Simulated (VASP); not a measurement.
# Ta2W (I4/mmm) in VASP: relaxation of cell and atoms with PBEsol

Aim: the relaxation of cell and atoms of Ta2W with PBEsol.

Everything below comes from runs of VASP 6.6.1. Logs are shortened: lines on timing, memory, paths and dates and some standing lists are left out, and cuts for length are marked.

### 1 The cell of the first run

It takes space group I4/mmm (No. 139, tetragonal). Conventional cell: a = 3.238 Å, b = 3.238 Å, c = 9.715 Å, α = 90.00°, β = 90.00°, γ = 90.00°. W (site symmetry 4/mmm) has 10 Ta at 2.80 to 3.24 Å and 4 W at 3.24 Å within 3.7 Å. Ta (site symmetry 4mm) has 5 W at 2.80 to 3.24 Å and 9 Ta at 2.80 to 3.24 Å within 3.7 Å.

### 2 Relaxation of cell and atoms, PBEsol

Input file INCAR:

```
SYSTEM = Ta2W
PREC = Accurate
ENCUT = 600
EDIFF = 1E-6
ISMEAR = 0
SIGMA = 0.1
LREAL = .False.
LASPH = .True.
NELM = 100
ALGO = Fast
ISIF = 3
LWAVE = .False.
LCHARG = .False.
GGA = PS
IBRION = 2
NSW = 80
EDIFFG = -0.015
```

Input file KPOINTS:

```
regular mesh
0
Gamma
  14 14 14
  0 0 0
```

Input file POSCAR:

```
Ta2W
1.0
    3.2384268969      0.0000000000      0.0000000000
    0.0000000000      3.2384268969      0.0000000000
   -1.6192134485     -1.6192134485      4.8576403454
W Ta
1 2
Direct
    0.0000000000      0.0000000000      0.0000000000
    0.3333333333      0.3333333333      0.6666666667
    0.6666666667      0.6666666667      0.3333333333
```

Potentials or basis: VASP PAW PBE potentials, release 64 (W_sv, Ta_pv).

Command:

```bash
$ cat potpaw_PBE.64/W_sv/POTCAR potpaw_PBE.64/Ta_pv/POTCAR > POTCAR
$ mpirun -np 1 vasp_std > vasp.out
```

OUTCAR:

```text
SYSTEM = Ta2W
   PREC = Accurate
   ENCUT = 600
   EDIFF = 1E-6
   ISMEAR = 0
   LREAL = .False.
   LASPH = .True.
   NELM = 100
   ISIF = 3
   GGA = PS
   IBRION = 2
   NSW = 80
   EDIFFG = -0.015

 ion  position               nearest neighbor table
   1  0.000  0.000  0.000-   2 2.80   3 2.80   3 2.80   3 2.80   2 2.80   2 2.80   3 2.80   2 2.80
                             3 3.24   2 3.24
   2  0.333  0.333  0.667-   1 2.80   3 2.80   1 2.80   1 2.80   1 2.80   3 2.80   3 2.80   3 2.80
                             3 3.24   1 3.24
   3  0.667  0.667  0.333-   1 2.80   2 2.80   1 2.80   1 2.80   1 2.80   2 2.80   2 2.80   2 2.80
                             2 3.24   1 3.24

  LATTYP: Found a body centered tetragonal cell.
 ALAT       =     3.2384268969
 C/A-ratio  =     3.0000000000

  Lattice vectors:

 A1 = (   1.6192134485,  -1.6192134484,  -4.8576403454)
 A2 = (  -1.6192134484,   1.6192134485,  -4.8576403454)
 A3 = (   1.6192134484,   1.6192134484,   4.8576403454)

Analysis of symmetry for initial positions (statically):
=====================================================================
 Subroutine PRICEL returns:
 Original cell was already a primitive cell.

 Routine SETGRP: Setting up the symmetry group for a
 body centered tetragonal supercell.

 Subroutine GETGRP returns: Found 16 space group operations
 (whereof 16 operations were pure point group operations)
 out of a pool of 16 trial point group operations.

The static configuration has the point symmetry D_4h.

Analysis of symmetry for dynamics (positions and initial velocities):
=====================================================================
 Subroutine PRICEL returns:
 Original cell was already a primitive cell.

 Routine SETGRP: Setting up the symmetry group for a
 body centered tetragonal supercell.

 Subroutine GETGRP returns: Found 16 space group operations
 (whereof 16 operations were pure point group operations)
 out of a pool of 16 trial point group operations.

The dynamic configuration has the point symmetry D_4h.

 Subroutine INISYM returns: Found 16 space group operations
 (whereof 16 operations are pure point group operations),
 and found     1 'primitive' translations

----------------------------------------------------------------------------------------

                                     Primitive cell

  volume of cell :      50.9441

[... 93 lines left out ...]
   NSW    =     80    number of steps for IOM
   IBRION =      2    ionic relax: 0-MD 1-quasi-New 2-CG
   NFREE  =      1    steps in history (QN), initial steepest desc. (CG)
   ISIF   =      3    stress and relaxation
   ISYM   =      2    0-nonsym 1-usesym 2-fastsym
   POTIM  = 0.5000    time-step for ionic-motion
   TEBEG  =    0.0;   TEEND  =   0.0 temperature during run
   PSTRESS=    0.0 pullay stress
   NELECT =      36.0000    total number of electrons
   NUPDOWN=      -1.0000    fix difference up-down
   EMIN   =  10.00;   EMAX   =-10.00  energy-range for DOS
   EFERMI =   0.00;   METHOD = LEGACY
   ISMEAR =     0;   SIGMA  =   0.10  broadening in eV -4-tet -1-fermi 0-gaus
   EFERMI_NEDOS =   21; number of points for ismear=-14 and -15
   IALGO  =     68    algorithm
   IMIX   =      4    mixing-type and parameters
     AMIX     =   0.40;   BMIX     =  1.00
     AMIX_MAG =   1.60;   BMIX_MAG =  1.00
  volume/ion in A,a.u.               =      16.98       114.60
  Fermi-wavevector in a.u.,A,eV,Ry     =   1.458180  2.755561 28.929918  2.126289
  Thomas-Fermi vector in A             =   2.574895
   LORBIT       =      0    0 simple, 1 ext, 2 COOP (PROOUT), +10 PAW based schemes
   GGA     = PS    functional components
   LHFCALC =     F    Hartree Fock is set to
   AEXX    =    0.0000 exact exchange contribution
   IVDW    =     0    specifies the selected vdW correction
   LEPSILON=     F    determine dielectric tensor
   LRPA    =     F    only Hartree local field effects (RPA)
 conjugate gradient relaxation of ions
 non-spin polarized calculation
 RMM-DIIS sequential band-by-band and
 Gauss-broadening in eV      SIGMA  =   0.10
  energy-cutoff  :      600.00
  volume of cell :       50.94
 maximum number of plane-waves:      1740
 NGX is ok and might be reduce to    28
   NGX = 13   NGY = 13   NGZ = 21

--------------------------------------- Ionic step        1  -------------------------------------------

 number of electron      36.0000001 magnetization

 Free energy of the ion-electron system (eV)
  ---------------------------------------------------
  ext. energy  EPLUGINS =         0.00000000
  ---------------------------------------------------
  free energy    TOTEN  =       -39.08803115 eV

  energy without entropy =      -39.07418002  energy(sigma->0) =      -39.08110558

------------------------ aborting loop because EDIFF is reached ----------------------------------------

  FORCE on cell =-STRESS in cart. coord.  units (eV):
  Direction    XX          YY          ZZ          XY          YZ          ZX
  --------------------------------------------------------------------------------------
  -------------------------------------------------------------------------------------
  Total       -0.5533821     -0.5533821     -0.3702603      0.0000000      0.0000000      0.0000000
  in kB      -17.4037215    -17.4037215    -11.6445909      0.0000000      0.0000000      0.0000000
  external PRESSURE =     -15.4840113 kB  Pullay stress =       0.0000000 kB
[... 246 lines left out ...]
--------------------------------------- Ionic step        8  -------------------------------------------

 number of electron      36.0000002 magnetization

 Free energy of the ion-electron system (eV)
  ---------------------------------------------------
  ext. energy  EPLUGINS =         0.00000000
  ---------------------------------------------------
  free energy    TOTEN  =       -39.14562639 eV

  energy without entropy =      -39.13298006  energy(sigma->0) =      -39.13930323

 E-fermi :   7.1241     XC(G=0): -13.1606

 val. band max:        7.1228312943   @ k =  -0.4286   0.0714   0.1429
 cond. band min:       7.1246570910   @ k =  -0.2143   0.0000   0.0714
 fundamental gap:      0.0018257968
 Fermi energy:         7.1241144536

 k-point     1 :       0.0000    0.0000    0.0000
  band No.  band energies     occupation
      1     -65.9333      2.00000
      2     -30.2347      2.00000
      3     -30.1310      2.00000
      4     -30.1310      2.00000
      5     -26.7446      2.00000
      6     -26.4646      2.00000
[... 589 lines left out ...]
     21      10.0145      0.00000
     22      10.3219      0.00000

 [... further k-points ...]
[... 5 lines left out ...]
  --------------------------------------------------------------------------------------
  -------------------------------------------------------------------------------------
  Total        0.0177457      0.0177457      0.0371084      0.0000000     -0.0000000     -0.0000000
  in kB        0.5602222      0.5602222      1.1714925      0.0000000     -0.0000000     -0.0000000
  external PRESSURE =       0.7639790 kB  Pullay stress =       0.0000000 kB
[... 18 lines left out ...]
  FREE ENERGIE OF THE ION-ELECTRON SYSTEM (eV)
  ---------------------------------------------------
  free  energy   TOTEN  =       -39.1456263921 eV

  energy  without entropy=      -39.1329800648  energy(sigma->0) =      -39.13930323

 reached required accuracy - stopping structural energy minimisation
```

OSZICAR:

```text
N       E                     dE             d eps       ncg     rms          rms(c)
DAV:   1     0.350710887261E+03    0.35071E+03   -0.21756E+04 10736   0.197E+03
DAV:   2    -0.267025431742E+02   -0.37741E+03   -0.37191E+03 11690   0.528E+02
[... 77 lines left out ...]
   7 F= -.39145585E+02 E0= -.39139236E+02  d E =-.459972E-03
       N       E                     dE             d eps       ncg     rms          rms(c)
DAV:   1    -0.391458468238E+02   -0.26200E-03   -0.13667E-02 12926   0.102E+00    0.868E-02
RMM:   2    -0.391456840969E+02    0.16273E-03   -0.24980E-04 11251   0.131E-01    0.465E-02
RMM:   3    -0.391456279559E+02    0.56141E-04   -0.12674E-04 11479   0.731E-02    0.164E-02
RMM:   4    -0.391456258374E+02    0.21186E-05   -0.50761E-05 12784   0.386E-02    0.956E-03
RMM:   5    -0.391456263921E+02   -0.55473E-06   -0.71918E-06  9376   0.162E-02
   8 F= -.39145626E+02 E0= -.39139303E+02  d E =-.501568E-03
```

Run time: 48 min. Hardware: 1 thread of Intel Xeon 8259CL, shared host; peak memory 0.47 GiB.

What came out:

* Free energy: -39.1456 eV
* Relaxed volume: 16.92 Å³/atom
* Relaxed cell: a = 3.224 Å, b = 3.224 Å, c = 5.389 Å, α = 107.40°, β = 107.40°, γ = 90.00°
* Space group after relaxing (to 0.1 Å): I4/mmm (No. 139)
* Energy gained by relaxing: 19.2 meV/atom
* Ionic steps: 8
* Pressure after relaxing: 0.1 GPa
* Band gap on the k mesh: zero (bands 18 and 19 overlap by 1.66 eV)

Forces in eV/Å, atoms in the order of the input:
```
W    0.000  0.000  0.000
Ta   0.000  0.000 -0.002
Ta   0.000  0.000  0.002
```

The path:
```tsv
step	energy change (eV)	largest force (eV/Å)	pressure (GPa)	volume (Å³)
1	0.0000	1.0618	-1.55	50.94
2	-0.0407	0.0598	5.15	49.74
3	-0.0461	0.2397	3.30	50.04
4	-0.0343	0.3141	-4.67	51.89
5	-0.0571	0.0035	-0.14	50.79
6	-0.0571	0.0027	-0.06	50.77
7	-0.0576	0.0012	0.05	50.76
8	-0.0576	0.0022	0.08	50.75
```

Final structure:
```yaml
crystal:
  lattice:
    - [3.22382, 0.00000, 0.00000]
    - [0.00000, 3.22382, 0.00000]
    - [-1.61191, -1.61191, 4.88317]
  atoms:
    - { symbol: W, position: [0.00000, 0.00000, 0.00000] }
    - { symbol: Ta, position: [0.33877, 0.33877, 0.67755] }
    - { symbol: Ta, position: [0.66123, 0.66123, 0.32245] }
```

Caveat: the PAW data sets were made with another functional, which shifts forces and pressure a little; spin-orbit coupling is left out, which moves the levels of the heavy elements.
